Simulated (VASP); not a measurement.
# TlSn (Cmmm) in VASP: single point with PBEsol

Aim: the single point of TlSn with PBEsol.

Everything below comes from runs of VASP 6.6.1. Logs are shortened: lines on timing, memory, paths and dates and some standing lists are left out, and cuts for length are marked.

## (1) The cell of the first run

The structure is orthorhombic, space group Cmmm (No. 65). The conventional cell has a = 5.023 Å, b = 5.201 Å, c = 4.375 Å, α = 90.00°, β = 90.00°, γ = 90.00°. Tl (site symmetry mmm) has 8 Sn at 3.33 to 3.40 Å and 6 Tl at 3.62 to 4.38 Å within 4.4 Å. Sn (site symmetry mmm) has 8 Tl at 3.33 to 3.40 Å and 6 Sn at 3.62 to 4.38 Å within 4.4 Å.

## (2) Single point, PBEsol (strain +0.0350 x Voigt [0, 0, 0, 0, 0, 1])

Input file INCAR:

```
SYSTEM = TlSn
PREC = Accurate
ENCUT = 520
EDIFF = 1E-6
ISMEAR = 0
SIGMA = 0.15
LREAL = .False.
LASPH = .True.
NELM = 100
ALGO = Fast
ISIF = 2
LWAVE = .False.
LCHARG = .False.
GGA = PS
NBANDS = 20
```

Input file KPOINTS:

```
Automatic mesh
0
Gamma
  14 14 12
  0 0 0
```

Input file POSCAR:

```
TlSn
1.0
    3.6147298654      0.0632577726      0.0000000000
    0.0632577726      3.6147298654      0.0000000000
    0.0000000000      0.0000000000      4.3750000000
Tl Sn
1 1
Direct
    0.0000000000      0.0000000000      0.0000000000
    0.5000000000      0.5000000000      0.5000000000
```

Potentials or basis: VASP PAW PBE potentials, release 64 (Tl_d, Sn_d).

Run with:

```sh
$ cat potpaw_PBE.64/Tl_d/POTCAR potpaw_PBE.64/Sn_d/POTCAR > POTCAR
$ mpirun -np 1 vasp_std > vasp.out
```

OUTCAR:

```text
SYSTEM = TlSn
   PREC = Accurate
   ENCUT = 520
   EDIFF = 1E-6
   ISMEAR = 0
   LREAL = .False.
   LASPH = .True.
   NELM = 100
   ISIF = 2
   GGA = PS

 ion  position               nearest neighbor table
   1  0.000  0.000  0.000-   2 3.33   2 3.33   2 3.33   2 3.33   2 3.40   2 3.40   2 3.40   2 3.40

   2  0.500  0.500  0.500-   1 3.33   1 3.33   1 3.33   1 3.33   1 3.40   1 3.40   1 3.40   1 3.40

  LATTYP: Found a base centered orthorhombic cell.
 ALAT       =     5.0225400000
 B/A-ratio  =     1.0356234096
 C/A-ratio  =     0.8710732020

  Lattice vectors:

 A1 = (  -0.0632577726,  -3.6147298654,   0.0000000000)
 A2 = (   3.6147298654,   0.0632577726,   0.0000000000)
 A3 = (   0.0000000000,   0.0000000000,   4.3750000000)

Analysis of symmetry for initial positions (statically):
=====================================================================
 Subroutine PRICEL returns:
 Original cell was already a primitive cell.

 Routine SETGRP: Setting up the symmetry group for a
 base centered orthorhombic supercell.

 Subroutine GETGRP returns: Found  8 space group operations
 (whereof  8 operations were pure point group operations)
 out of a pool of  8 trial point group operations.

The static configuration has the point symmetry D_2h.

Analysis of symmetry for dynamics (positions and initial velocities):
=====================================================================
 Subroutine PRICEL returns:
 Original cell was already a primitive cell.

 Routine SETGRP: Setting up the symmetry group for a
 base centered orthorhombic supercell.

 Subroutine GETGRP returns: Found  8 space group operations
 (whereof  8 operations were pure point group operations)
 out of a pool of  8 trial point group operations.

The dynamic configuration has the point symmetry D_2h.

 Subroutine INISYM returns: Found  8 space group operations
 (whereof  8 operations are pure point group operations),
 and found     1 'primitive' translations

----------------------------------------------------------------------------------------

                                     Primitive cell

  volume of cell :      57.1474

  direct lattice vectors                    reciprocal lattice vectors
     3.614729865  0.063257773  0.000000000     0.276730594 -0.004842785  0.000000000
     0.063257773  3.614729865  0.000000000    -0.004842785  0.276730594  0.000000000
     0.000000000  0.000000000  4.375000000     0.000000000  0.000000000  0.228571429

  length of vectors
     3.615283329  3.615283329  4.375000000     0.276772965  0.276772965  0.228571429

  position of ions in fractional coordinates (direct lattice)
     0.000000000  0.000000000  0.000000000
     0.500000000  0.500000000  0.500000000

  ion indices of the primitive-cell ions
   primitive index   ion index
                 1           1
                 2           2

----------------------------------------------------------------------------------------

 KPOINTS: Automatic mesh

Automatic generation of k-mesh.
 Grid dimensions read from file:
 generate k-points for:   14   14   12

 Generating k-lattice:

  Cartesian coordinates                     Fractional coordinates (reciprocal lattice)
     0.019766471 -0.000345913  0.000000000     0.071428571  0.000000000  0.000000000
    -0.000345913  0.019766471  0.000000000     0.000000000  0.071428571  0.000000000
     0.000000000  0.000000000  0.019047619     0.000000000  0.000000000  0.083333333

  Length of vectors
     0.019769498  0.019769498  0.019047619

  Shift w.r.t. Gamma in fractional coordinates (k-lattice)
     0.000000000  0.000000000  0.000000000

 Subroutine IBZKPT returns following result:
 ===========================================

 Found    399 irreducible k-points:

 Following reciprocal coordinates:
            Coordinates               Weight
  0.000000  0.000000  0.000000      1.000000
  0.071429  0.000000  0.000000      4.000000
  0.142857  0.000000  0.000000      4.000000
  0.214286 -0.000000  0.000000      4.000000
  0.285714 -0.000000  0.000000      4.000000
  0.357143 -0.000000  0.000000      4.000000
[... 16 lines left out ...]
  0.214286  0.142857  0.000000      4.000000
  0.285714  0.142857  0.000000      4.000000
 [... further k-points ...]
   k-points           NKPTS =    399   k-points in BZ     NKDIM =    399   number of bands    NBANDS=     20
   number of dos      NEDOS =    301   number of ions     NIONS =      2
   total plane-waves  NPLWV =  28224
   dimension x,y,z NGX =    28 NGY =   28 NGZ =   36
   dimension x,y,z NGXF=    56 NGYF=   56 NGZF=   72
   ions per type =               1   1
   NGX,Y,Z   is equivalent  to a cutoff of  12.88, 12.88, 13.68 a.u.
   NGXF,Y,Z  is equivalent  to a cutoff of  25.75, 25.75, 27.36 a.u.
 SYSTEM =  TlSn
   PREC   = accura    normal or accurate (medium, high low for compatibility)
   ISTART =      0    job   : 0-new  1-cont  2-samecut
   ICHARG =      2    charge: 1-file 2-atom 10-const
   ISPIN  =      1    spin polarized calculation?
   LNONCOLLINEAR =      F non collinear calculations
   LSORBIT =      F    spin-orbit coupling
   LASPH  =      T    aspherical Exc in radial PAW
   ENCUT  =  520.0 eV  38.22 Ry    6.18 a.u.   6.72  6.72  8.13*2*pi/ulx,y,z
   NELM   =    100;   NELMIN=  2; NELMDL= -5     # of ELM steps
   EDIFF  = 0.1E-05   stopping-criterion for ELM
   LREAL  =      F    real-space projection
   EDIFFG = 0.1E-04   stopping-criterion for IOM
   NSW    =      0    number of steps for IOM
   IBRION =     -1    ionic relax: 0-MD 1-quasi-New 2-CG
   NFREE  =      0    steps in history (QN), initial steepest desc. (CG)
   ISIF   =      2    stress and relaxation
   ISYM   =      2    0-nonsym 1-usesym 2-fastsym
   POTIM  = 0.5000    time-step for ionic-motion
   TEBEG  =    0.0;   TEEND  =   0.0 temperature during run
   PSTRESS=    0.0 pullay stress
   NELECT =      27.0000    total number of electrons
   NUPDOWN=      -1.0000    fix difference up-down
   EMIN   =  10.00;   EMAX   =-10.00  energy-range for DOS
   EFERMI =   0.00;   METHOD = LEGACY
   ISMEAR =     0;   SIGMA  =   0.15  broadening in eV -4-tet -1-fermi 0-gaus
   EFERMI_NEDOS =   21; number of points for ismear=-14 and -15
   IALGO  =     68    algorithm
   IMIX   =      4    mixing-type and parameters
     AMIX     =   0.40;   BMIX     =  1.00
     AMIX_MAG =   1.60;   BMIX_MAG =  1.00
  volume/ion in A,a.u.               =      28.57       192.82
  Fermi-wavevector in a.u.,A,eV,Ry     =   1.275060  2.409513 22.120041  1.625777
  Thomas-Fermi vector in A             =   2.407793
   LORBIT       =      0    0 simple, 1 ext, 2 COOP (PROOUT), +10 PAW based schemes
   GGA     = PS    functional components
   LHFCALC =     F    Hartree Fock is set to
   AEXX    =    0.0000 exact exchange contribution
   IVDW    =     0    specifies the selected vdW correction
   LEPSILON=     F    determine dielectric tensor
   LRPA    =     F    only Hartree local field effects (RPA)
 non-spin polarized calculation
 RMM-DIIS sequential band-by-band and
 Gauss-broadening in eV      SIGMA  =   0.15
  energy-cutoff  :      520.00
  volume of cell :       57.15
 maximum number of plane-waves:      1554
   NGX = 13   NGY = 13   NGZ = 17

 number of electron      26.9999987 magnetization

 Free energy of the ion-electron system (eV)
  ---------------------------------------------------
  ext. energy  EPLUGINS =         0.00000000
  ---------------------------------------------------
  free energy    TOTEN  =        -6.79243133 eV

  energy without entropy =       -6.78295160  energy(sigma->0) =       -6.78769146

 E-fermi :   6.8549     XC(G=0): -10.3228

 val. band max:        6.8521903568   @ k =  -0.2143   0.0714   0.0000
 cond. band min:       6.8553780982   @ k =   0.5000   0.2143   0.0000
 fundamental gap:      0.0031877414
 Fermi energy:         6.8548707800

 k-point     1 :       0.0000    0.0000    0.0000
  band No.  band energies     occupation
      1     -14.5929      2.00000
      2     -14.5621      2.00000
      3     -14.5335      2.00000
      4     -14.5292      2.00000
      5     -14.5177      2.00000
      6      -4.6824      2.00000
[... 12 lines left out ...]
     19      15.9802      0.00000
     20      16.0285      0.00000

 k-point     2 :       0.0714    0.0000    0.0000
  band No.  band energies     occupation
      1     -14.5903      2.00000
      2     -14.5609      2.00000
      3     -14.5341      2.00000
      4     -14.5297      2.00000
      5     -14.5187      2.00000
      6      -4.6716      2.00000
[... 12 lines left out ...]
     19      15.4522      0.00000
     20      15.9779      0.00000

 k-point     3 :       0.1429    0.0000    0.0000
  band No.  band energies     occupation
      1     -14.5838      2.00000
      2     -14.5566      2.00000
      3     -14.5366      2.00000
      4     -14.5300      2.00000
      5     -14.5217      2.00000
      6      -4.6462      2.00000
[... 12 lines left out ...]
     19      14.7146      0.00000
     20      15.8265      0.00000

 k-point     4 :       0.2143   -0.0000    0.0000
  band No.  band energies     occupation
      1     -14.5773      2.00000
      2     -14.5474      2.00000
      3     -14.5411      2.00000
      4     -14.5297      2.00000
      5     -14.5259      2.00000
      6      -4.6211      2.00000
[... 12 lines left out ...]
     19      15.4099      0.00000
     20      16.3192      0.00000

 k-point     5 :       0.2857   -0.0000    0.0000
  band No.  band energies     occupation
      1     -14.5733      2.00000
      2     -14.5463      2.00000
      3     -14.5342      2.00000
      4     -14.5305      2.00000
      5     -14.5291      2.00000
      6      -4.6041      2.00000
[... 12 lines left out ...]
     19      14.7167      0.00000
     20      17.2291      0.00000
[... 353 lines left out ...]
      6      -4.6602      2.00000
[... 12 lines left out ...]
     19      15.4144      0.00000
     20      15.4817      0.00000

 k-point    22 :       0.1429    0.1429    0.0000
  band No.  band energies     occupation
      1     -14.5718      2.00000
      2     -14.5539      2.00000
      3     -14.5377      2.00000
      4     -14.5332      2.00000
      5     -14.5263      2.00000
      6      -4.5936      2.00000
[... 12 lines left out ...]
     19      14.5619      0.00000
     20      14.9881      0.00000

 k-point    23 :       0.2143    0.1429    0.0000
  band No.  band energies     occupation
      1     -14.5633      2.00000
      2     -14.5469      2.00000
      3     -14.5412      2.00000
      4     -14.5341      2.00000
      5     -14.5309      2.00000
      6      -4.5567      2.00000
[... 12 lines left out ...]
     19      14.6489      0.00000
     20      16.3651      0.00000

 k-point    24 :       0.2857    0.1429    0.0000
  band No.  band energies     occupation
      1     -14.5596      2.00000
      2     -14.5462      2.00000
      3     -14.5363      2.00000
      4     -14.5339      2.00000
      5     -14.5330      2.00000
      6      -4.5381      2.00000
[... 12 lines left out ...]
     19      14.8901      0.00000
     20      16.8288      0.00000

 [... further k-points ...]
[... 5 lines left out ...]
  --------------------------------------------------------------------------------------
  -------------------------------------------------------------------------------------
  Total       -0.7303239     -0.7303239     -0.4252019     -0.0314022      0.0000000      0.0000000
  in kB      -20.4752569    -20.4752569    -11.9208994     -0.8803889      0.0000000      0.0000000
  external PRESSURE =     -17.6238044 kB  Pullay stress =       0.0000000 kB

 VOLUME and BASIS-vectors are now :
 -----------------------------------------------------------------------------
  energy-cutoff  :      520.00
  volume of cell :       57.15
      direct lattice vectors                 reciprocal lattice vectors
     3.614729865  0.063257773  0.000000000     0.276730594 -0.004842785  0.000000000
     0.063257773  3.614729865  0.000000000    -0.004842785  0.276730594  0.000000000
     0.000000000  0.000000000  4.375000000     0.000000000  0.000000000  0.228571429

 POSITION                                       TOTAL-FORCE (eV/Angst)
 -----------------------------------------------------------------------------------
      0.00000      0.00000      0.00000        -0.000000      0.000000      0.000000
      1.83899      1.83899      2.18750         0.000000     -0.000000      0.000000
 -----------------------------------------------------------------------------------
    total drift:                                0.000000      0.000000      0.000000

  FREE ENERGIE OF THE ION-ELECTRON SYSTEM (eV)
  ---------------------------------------------------
  free  energy   TOTEN  =        -6.7924313331 eV

  energy  without entropy=       -6.7829515957  energy(sigma->0) =       -6.78769146
```

Wall time 2.5 min (1 thread of Intel Xeon 6975P-C (Granite Rapids), shared host); peak memory 0.53 GiB.

Results:

| Quantity | Value |
| --- | --- |
| Free energy | -6.7924 eV |
| Pressure | -1.8 GPa |
| Band gap on the k mesh | zero (an odd number of electrons rules out a gap without spin polarisation) |

Caveat: the cell differs from its parent crystal (strain +0.0350 x Voigt [0, 0, 0, 0, 0, 1]); the PAW data sets were made with another functional, which shifts forces and pressure a little; spin-orbit coupling is left out, which moves the levels of the heavy elements.
